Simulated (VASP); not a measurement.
# Na2Te (Fm-3m) in VASP: further runs

One crystal, Na2Te, is run at these levels: PBEsol; tasks: single point.

Program: VASP 6.6.1. These are calculated values, not measurements. Logs are shortened: lines on timing, memory, paths and dates and some standing lists are left out, and cuts for length are marked.

**1. Starting point**

It takes space group Fm-3m (No. 225, cubic). The conventional cell has a = 7.314 Å, b = 7.314 Å, c = 7.314 Å, α = 90.00°, β = 90.00°, γ = 90.00°. Around Na (site symmetry -43m) lie 4 Te at 3.17 Å. Te (site symmetry m-3m) has 8 Na at 3.17 Å as nearest neighbours.

**2. Single point, PBEsol (all atoms moved at random, cell strained at random)**

Contents of INCAR:

```
PREC = Accurate
ENCUT = 520
EDIFF = 1E-6
ISMEAR = 0
SIGMA = 0.02
LREAL = F
LASPH = T
NELM = 100
ALGO = Fast
ISIF = 2
LWAVE = F
LCHARG = F
GGA = PS
NBANDS = 17
```

Contents of KPOINTS:

```
regular mesh
0
Gamma
  6 6 6
```

Contents of POSCAR:

```
Na2Te
1.0
   -0.0345220800      3.7590668700      3.6636557400
    3.6655939500     -0.0650946000      3.6942282600
    3.6221487900      3.7461942300     -0.0216494400
Na Te
2 1
Direct
    0.2459242549      0.2563262237      0.2445159967
    0.7478547990      0.7465750615      0.7544093519
    0.0062223134     -0.0029026524      0.0010760186
```

Potentials or basis: VASP PAW PBE potentials, release 64 (Na_pv, Te).

Command:

```sh
> cat potpaw_PBE.64/Na_pv/POTCAR potpaw_PBE.64/Te/POTCAR > POTCAR
> mpirun -np 1 vasp_std > vasp.out
```

OUTCAR:

```text
PREC = Accurate
   ENCUT = 520
   EDIFF = 1E-6
   ISMEAR = 0
   LREAL = F
   LASPH = T
   NELM = 100
   ISIF = 2
   GGA = PS

 ion  position               nearest neighbor table
   1  0.246  0.256  0.245-   3 3.15   3 3.21   3 3.24
   2  0.748  0.747  0.754-   3 3.18   3 3.20   3 3.22
   3  0.006  0.997  0.001-   1 3.15   2 3.18   2 3.20   1 3.21   2 3.22   1 3.24

  LATTYP: Found a triclinic cell.
 ALAT       =    13.7873838620
 B/A-ratio  =     0.5352519146
 C/A-ratio  =     0.8372001889
 COS(alpha) =     0.0022048934
 COS(beta)  =     0.5880930422
 COS(gamma) =     0.8053884813

  Lattice vectors:

 A1 = (  -7.2698965800,  -3.7855435500,  11.0864880600)
 A2 = (   0.0089230800,  -0.0522219600,   7.3795334400)
 A3 = ( -10.9444136100,  -3.6682269900,   0.0127263600)

Analysis of symmetry for initial positions (statically):
=====================================================================
 Subroutine PRICEL returns:
 Original cell was already a primitive cell.

 Routine SETGRP: Setting up the symmetry group for a
 triclinic supercell.

 Subroutine GETGRP returns: Found  1 space group operations
 (whereof  1 operations were pure point group operations)
 out of a pool of  2 trial point group operations.

The static configuration has the point symmetry C_1 .

Analysis of symmetry for dynamics (positions and initial velocities):
=====================================================================
 Subroutine PRICEL returns:
 Original cell was already a primitive cell.

 Routine SETGRP: Setting up the symmetry group for a
 triclinic supercell.

 Subroutine GETGRP returns: Found  1 space group operations
 (whereof  1 operations were pure point group operations)
 out of a pool of  2 trial point group operations.

The dynamic configuration has the point symmetry C_1 .

 Subroutine INISYM returns: Found  1 space group operations
 (whereof  1 operations are pure point group operations),
 and found     1 'primitive' translations

----------------------------------------------------------------------------------------

                                     Primitive cell

  volume of cell :     102.2495

  direct lattice vectors                    reciprocal lattice vectors
    -0.034522080  3.759066870  3.663655740    -0.135334510  0.131642709  0.136605146
     3.665593950 -0.065094600  3.694228260     0.135024096 -0.129776258  0.134428282
     3.622148790  3.746194230 -0.021649440     0.138145750  0.132587498 -0.134738695

  length of vectors
     5.249204596  5.204626668  5.210988559     0.233036903  0.230530576  0.234132887

  position of ions in fractional coordinates (direct lattice)
     0.245924255  0.256326224  0.244515997
     0.747854799  0.746575062  0.754409352
     0.006222313  0.997097348  0.001076019

  ion indices of the primitive-cell ions
   primitive index   ion index
                 1           1
                 2           2
                 3           3

----------------------------------------------------------------------------------------

 KPOINTS: regular mesh

Automatic generation of k-mesh.
 Grid dimensions read from file:
 generate k-points for:    6    6    6

 Generating k-lattice:

  Cartesian coordinates                     Fractional coordinates (reciprocal lattice)
    -0.022555752  0.021940451  0.022767524     0.166666667  0.000000000  0.000000000
     0.022504016 -0.021629376  0.022404714    -0.000000000  0.166666667 -0.000000000
     0.023024292  0.022097916 -0.022456449    -0.000000000  0.000000000  0.166666667

  Length of vectors
     0.038839484  0.038421763  0.039022148

  Shift w.r.t. Gamma in fractional coordinates (k-lattice)
     0.000000000  0.000000000  0.000000000

 Subroutine IBZKPT returns following result:
 ===========================================

 Found    112 irreducible k-points:

 Following reciprocal coordinates:
            Coordinates               Weight
  0.000000  0.000000  0.000000      1.000000
  0.166667 -0.000000 -0.000000      2.000000
  0.333333 -0.000000 -0.000000      2.000000
  0.500000  0.000000 -0.000000      1.000000
  0.000000  0.166667  0.000000      2.000000
  0.166667  0.166667  0.000000      2.000000
[... 16 lines left out ...]
  0.333333 -0.000000  0.166667      2.000000
  0.500000  0.000000  0.166667      2.000000
 [... further k-points ...]
   k-points           NKPTS =    112   k-points in BZ     NKDIM =    112   number of bands    NBANDS=     17
   number of dos      NEDOS =    301   number of ions     NIONS =      3
   total plane-waves  NPLWV =  64000
   dimension x,y,z NGX =    40 NGY =   40 NGZ =   40
   dimension x,y,z NGXF=    80 NGYF=   80 NGZF=   80
   ions per type =               2   1
   NGX,Y,Z   is equivalent  to a cutoff of  12.67, 12.78, 12.76 a.u.
   NGXF,Y,Z  is equivalent  to a cutoff of  25.34, 25.55, 25.52 a.u.
 SYSTEM =  unknown system
   PREC   = accura    normal or accurate (medium, high low for compatibility)
   ISTART =      0    job   : 0-new  1-cont  2-samecut
   ICHARG =      2    charge: 1-file 2-atom 10-const
   ISPIN  =      1    spin polarized calculation?
   LNONCOLLINEAR =      F non collinear calculations
   LSORBIT =      F    spin-orbit coupling
   LASPH  =      T    aspherical Exc in radial PAW
   ENCUT  =  520.0 eV  38.22 Ry    6.18 a.u.   9.76  9.68  9.69*2*pi/ulx,y,z
   NELM   =    100;   NELMIN=  2; NELMDL= -5     # of ELM steps
   EDIFF  = 0.1E-05   stopping-criterion for ELM
   LREAL  =      F    real-space projection
   EDIFFG = 0.1E-04   stopping-criterion for IOM
   NSW    =      0    number of steps for IOM
   IBRION =     -1    ionic relax: 0-MD 1-quasi-New 2-CG
   NFREE  =      0    steps in history (QN), initial steepest desc. (CG)
   ISIF   =      2    stress and relaxation
   ISYM   =      2    0-nonsym 1-usesym 2-fastsym
   POTIM  = 0.5000    time-step for ionic-motion
   TEBEG  =    0.0;   TEEND  =   0.0 temperature during run
   PSTRESS=    0.0 pullay stress
   NELECT =      20.0000    total number of electrons
   NUPDOWN=      -1.0000    fix difference up-down
   EMIN   =  10.00;   EMAX   =-10.00  energy-range for DOS
   EFERMI =   0.00;   METHOD = LEGACY
   ISMEAR =     0;   SIGMA  =   0.02  broadening in eV -4-tet -1-fermi 0-gaus
   EFERMI_NEDOS =   21; number of points for ismear=-14 and -15
   IALGO  =     68    algorithm
[... 33 lines left out ...]

 val. band max:        0.4494534420   @ k =   0.0000   0.0000   0.0000
 cond. band min:       2.2383618091   @ k =   0.0000   0.0000   0.0000
 fundamental gap:      1.7889083671
 Fermi energy:         0.5863322973

 k-point     1 :       0.0000    0.0000    0.0000
  band No.  band energies     occupation
      1     -22.5123      2.00000
      2     -22.5092      2.00000
      3     -22.5001      2.00000
      4     -22.4928      2.00000
      5     -22.4912      2.00000
      6     -22.4880      2.00000
[... 9 lines left out ...]
     16       7.9756      0.00000
     17       8.7164      0.00000

 k-point     2 :       0.1667   -0.0000   -0.0000
  band No.  band energies     occupation
      1     -22.5112      2.00000
      2     -22.5081      2.00000
      3     -22.4995      2.00000
      4     -22.4942      2.00000
      5     -22.4924      2.00000
      6     -22.4889      2.00000
[... 9 lines left out ...]
     16       7.4110      0.00000
     17       8.4431      0.00000

 k-point     3 :       0.3333   -0.0000   -0.0000
  band No.  band energies     occupation
      1     -22.5081      2.00000
      2     -22.5053      2.00000
      3     -22.4986      2.00000
      4     -22.4971      2.00000
      5     -22.4956      2.00000
      6     -22.4912      2.00000
[... 9 lines left out ...]
     16       7.9583      0.00000
     17       8.1276      0.00000

 k-point     4 :       0.5000    0.0000   -0.0000
  band No.  band energies     occupation
      1     -22.5046      2.00000
      2     -22.5033      2.00000
      3     -22.5014      2.00000
      4     -22.4986      2.00000
      5     -22.4957      2.00000
      6     -22.4932      2.00000
[... 9 lines left out ...]
     16       9.3435      0.00000
     17       9.3835      0.00000

 k-point     5 :       0.0000    0.1667    0.0000
  band No.  band energies     occupation
      1     -22.5112      2.00000
      2     -22.5082      2.00000
      3     -22.4994      2.00000
      4     -22.4941      2.00000
      5     -22.4925      2.00000
      6     -22.4889      2.00000
[... 9 lines left out ...]
     16       7.4127      0.00000
     17       8.4680      0.00000

 k-point     6 :       0.1667    0.1667    0.0000
  band No.  band energies     occupation
      1     -22.5131      2.00000
      2     -22.5041      2.00000
      3     -22.5009      2.00000
      4     -22.4974      2.00000
      5     -22.4918      2.00000
      6     -22.4874      2.00000
[... 9 lines left out ...]
     16       8.0360      0.00000
     17       9.2900      0.00000

 k-point     7 :       0.3333    0.1667   -0.0000
  band No.  band energies     occupation
      1     -22.5125      2.00000
      2     -22.5033      2.00000
      3     -22.5006      2.00000
      4     -22.4990      2.00000
      5     -22.4926      2.00000
      6     -22.4879      2.00000
[... 9 lines left out ...]
     16       8.5405      0.00000
     17       9.0553      0.00000

 k-point     8 :       0.5000    0.1667   -0.0000
  band No.  band energies     occupation
      1     -22.5102      2.00000
      2     -22.5071      2.00000
      3     -22.4991      2.00000
      4     -22.4972      2.00000
      5     -22.4934      2.00000
      6     -22.4900      2.00000
[... 9 lines left out ...]
     16       9.3394      0.00000
     17       9.5144      0.00000
[... 203 lines left out ...]
      1     -22.5150      2.00000
      2     -22.5121      2.00000
      3     -22.5020      2.00000
      4     -22.4929      2.00000
      5     -22.4888      2.00000
      6     -22.4867      2.00000
[... 9 lines left out ...]
     16       9.4365      0.00000
     17       9.8891      0.00000

 k-point    20 :       0.5000    0.5000   -0.0000
  band No.  band energies     occupation
      1     -22.5168      2.00000
      2     -22.5140      2.00000
      3     -22.5031      2.00000
      4     -22.4912      2.00000
      5     -22.4872      2.00000
      6     -22.4855      2.00000
[... 9 lines left out ...]
     16       9.6187      0.00000
     17      10.0074      0.00000

 k-point    21 :      -0.0000    0.0000    0.1667
  band No.  band energies     occupation
      1     -22.5112      2.00000
      2     -22.5081      2.00000
      3     -22.4995      2.00000
      4     -22.4943      2.00000
      5     -22.4924      2.00000
      6     -22.4889      2.00000
[... 9 lines left out ...]
     16       7.4051      0.00000
     17       8.4272      0.00000

 k-point    22 :       0.1667   -0.0000    0.1667
  band No.  band energies     occupation
      1     -22.5129      2.00000
      2     -22.5098      2.00000
      3     -22.4963      2.00000
      4     -22.4927      2.00000
      5     -22.4921      2.00000
      6     -22.4907      2.00000
[... 9 lines left out ...]
     16       8.2437      0.00000
     17       9.6215      0.00000

 k-point    23 :       0.3333   -0.0000    0.1667
  band No.  band energies     occupation
      1     -22.5123      2.00000
      2     -22.5092      2.00000
      3     -22.4973      2.00000
      4     -22.4939      2.00000
      5     -22.4917      2.00000
      6     -22.4915      2.00000
[... 9 lines left out ...]
     16       8.5117      0.00000
     17       9.0807      0.00000

 k-point    24 :       0.5000    0.0000    0.1667
  band No.  band energies     occupation
      1     -22.5093      2.00000
      2     -22.5064      2.00000
      3     -22.5006      2.00000
      4     -22.4973      2.00000
      5     -22.4947      2.00000
      6     -22.4887      2.00000
[... 9 lines left out ...]
     16       9.2415      0.00000
     17       9.3591      0.00000

 [... further k-points ...]

------------------------ aborting loop because EDIFF is reached ----------------------------------------

  FORCE on cell =-STRESS in cart. coord.  units (eV):
  Direction    XX          YY          ZZ          XY          YZ          ZX
  --------------------------------------------------------------------------------------
  -------------------------------------------------------------------------------------
  Total       -0.5752069     -1.0238398     -0.6742757      0.1352899      0.1179076      0.0238957
  in kB       -9.0130842    -16.0428443    -10.5654228      2.1198965      1.8475285      0.3744292
  external PRESSURE =     -11.8737837 kB  Pullay stress =       0.0000000 kB

 VOLUME and BASIS-vectors are now :
 -----------------------------------------------------------------------------
  energy-cutoff  :      520.00
  volume of cell :      102.25
      direct lattice vectors                 reciprocal lattice vectors
    -0.034522080  3.759066870  3.663655740    -0.135334510  0.131642709  0.136605146
     3.665593950 -0.065094600  3.694228260     0.135024096 -0.129776258  0.134428282
     3.622148790  3.746194230 -0.021649440     0.138145750  0.132587498 -0.134738695

 POSITION                                       TOTAL-FORCE (eV/Angst)
 -----------------------------------------------------------------------------------
      1.81677      1.82376      1.84262         0.008290      0.071595      0.010008
      5.44341      5.58880      5.48157        -0.019717      0.003102      0.026095
      3.65864     -0.03748      3.70628         0.011427     -0.074697     -0.036103
 -----------------------------------------------------------------------------------
    total drift:                               -0.000549      0.000501      0.000642

  FREE ENERGIE OF THE ION-ELECTRON SYSTEM (eV)
  ---------------------------------------------------
  free  energy   TOTEN  =        -8.9877239255 eV

  energy  without entropy=       -8.9877239255  energy(sigma->0) =       -8.98772393
```

Run time: 84 s. Hardware: 1 thread of Intel Xeon Platinum 8559C (Emerald Rapids), shared host; peak memory 0.36 GiB.

Results:

```
Free energy            : -8.9877 eV
Pressure               : -1.2 GPa
Largest force          : 0.084 eV/Å
Band gap on the k mesh : 1.79 eV, direct
```

Forces in eV/Å, atoms in the order of the input:
```
Na   0.008  0.072  0.010
Na  -0.020  0.003  0.026
Te   0.011 -0.075 -0.036
```

Stress tensor (GPa, compression positive):
```
-0.90  0.21  0.04
 0.21 -1.60  0.18
 0.04  0.18 -1.06
```

Levels at points of the mesh, in eV from the valence-band top:
```
           k point  band 8  band 9  band 10  band 11  band 12  band 13
(0.00, 0.00, 0.00)   -0.10   -0.03     0.00     1.79     5.42     5.53
(0.50, 0.00, 0.00)   -1.76   -0.26    -0.19     3.23     5.20     5.43
(0.00, 0.50, 0.00)   -1.78   -0.25    -0.15     3.27     5.32     5.43
(0.50, 0.50, 0.00)   -1.61   -0.67    -0.58     2.89     3.93     7.28
(0.00, 0.00, 0.50)   -1.74   -0.28    -0.20     3.22     5.18     5.38
(0.50, 0.00, 0.50)   -1.68   -0.57    -0.54     2.92     4.07     7.08
(0.00, 0.50, 0.50)   -1.58   -0.67    -0.62     2.89     3.89     7.32
(0.50, 0.50, 0.50)   -1.76   -0.31    -0.19     3.20     5.16     5.36
```

Caveat: the PAW data sets were made with another functional, which shifts forces and pressure a little; spin-orbit coupling is left out, which moves the levels of the heavy elements.

**3. Single point, PBEsol (strained and moved within the space group)**

Contents of INCAR:

```
SYSTEM = Na2Te
PREC = Accurate
ENCUT = 520
EDIFF = 1E-6
ISMEAR = 0
SIGMA = 0.02
LREAL = .False.
LASPH = .True.
NELM = 100
ALGO = Normal
ISIF = 2
LWAVE = .False.
LCHARG = .False.
GGA = PS
NBANDS = 17
```

Contents of KPOINTS:

```
Automatic mesh
0
Gamma
  6 6 6
  0 0 0
```

Contents of POSCAR:

```
Na2Te
1.0
    0.0000000000      3.8320605900      3.8320605900
    3.8320605900      0.0000000000      3.8320605900
    3.8320605900      3.8320605900      0.0000000000
Na Te
2 1
Direct
    0.2500000000      0.2500000000      0.2500000000
    0.7500000000      0.7500000000      0.7500000000
    0.0000000000      0.0000000000      0.0000000000
```

Potentials or basis: VASP PAW PBE potentials, release 64 (Na_pv, Te).

Command:

```sh
> cat potpaw_PBE.64/Na_pv/POTCAR potpaw_PBE.64/Te/POTCAR > POTCAR
> mpirun -np 1 vasp_std > vasp.out
```

It took 14 s on 1 thread of Intel Xeon Platinum 8559C (Emerald Rapids), shared host; peak memory 0.24 GiB.

It converged, with:

```yaml
Free_energy: -8.8797 eV
Pressure: -2.3 GPa
Band_gap_on_the_k_mesh: 1.63 eV, direct
```

Levels at points of the mesh, in eV from the valence-band top:
```csv
k point,band 7,band 8,band 9,band 10,band 11,band 12,band 13,band 14
"(0.00, 0.00, 0.00)",-8.99,0.00,0.00,0.00,1.63,5.38,5.38,5.38
"(0.50, 0.00, 0.00)",-8.84,-1.53,-0.17,-0.17,3.05,5.21,5.21,5.44
"(0.50, 0.50, 0.00)",-8.79,-1.42,-0.50,-0.50,2.96,3.83,6.65,7.49
```

Caveat: the PAW data sets were made with another functional, which shifts forces and pressure a little; spin-orbit coupling is left out, which moves the levels of the heavy elements.

**4. Single point, PBEsol**

Contents of INCAR:

```
SYSTEM = Na2Te
PREC = Accurate ; ENCUT = 520
EDIFF = 1E-6 ; ISMEAR = 0
SIGMA = 0.1 ; LREAL = .FALSE.
LASPH = .TRUE. ; NELM = 100
ALGO = Normal ; ISIF = 2
LWAVE = .FALSE. ; LCHARG = .FALSE.
GGA = PS ; NBANDS = 17
```

Contents of KPOINTS:

```
Automatic mesh
0
G
  4 4 4
  0 0 0
```

Contents of POSCAR:

```
Na2Te
1.0
    0.0000000000      3.6570000000      3.6570000000
    3.6570000000      0.0000000000      3.6570000000
    3.6570000000      3.6570000000      0.0000000000
Na Te
2 1
Direct
    0.2500000000      0.2500000000      0.2500000000
    0.7500000000      0.7500000000      0.7500000000
    0.0000000000      0.0000000000      0.0000000000
```

Command:

```sh
> cat potpaw_PBE.64/Na_pv/POTCAR potpaw_PBE.64/Te/POTCAR > POTCAR
> mpirun -np 1 vasp_std > vasp.out
```

Run time: 7.6 s. Hardware: 1 thread of Intel Xeon 6975P-C (Granite Rapids), shared host; peak memory 0.23 GiB.

Results (log left out):

| Property | Result |
| --- | --- |
| Free energy | -9.0122 eV |
| Pressure | -0.5 GPa |
| Band gap on the k mesh | 1.94 eV, direct |

Levels at points of the mesh, in eV from the valence-band top:
```tsv
k point	band 8	band 9	band 10	band 11	band 12	band 13
(0.00, 0.00, 0.00)	0.00	0.00	0.00	1.94	5.66	5.66
(0.50, 0.00, 0.00)	-1.81	-0.19	-0.19	3.39	5.39	5.39
(0.50, 0.50, 0.00)	-1.67	-0.60	-0.60	2.93	4.08	7.63
```

Caveat: the PAW data sets were made with another functional, which shifts forces and pressure a little; spin-orbit coupling is left out, which moves the levels of the heavy elements. PBEsol gaps usually lie below the measured ones, often by a third to a half.

**5. Summary**

```csv
cell,k mesh,smearing,gap on the mesh (eV),pressure (GPa)
"all atoms moved at random, cell strained at random",6 × 6 × 6,gaussian 0.02 eV,1.79,-1.2
strained and moved within the space group,6 × 6 × 6,gaussian 0.02 eV,1.63,-2.3
as given,4 × 4 × 4,gaussian 0.1 eV,1.94,-0.5
```

Alike in all rows: task single point; level PBEsol; potentials or basis VASP PAW PBE potentials, release 64 (Na_pv, Te); no spin polarisation; cutoff (eV) 520.

Caveats: the PAW data sets were made with another functional, which shifts forces and pressure a little; spin-orbit coupling is left out, which moves the levels of the heavy elements.

Absolute energies hang on the potentials; compare differences alone.
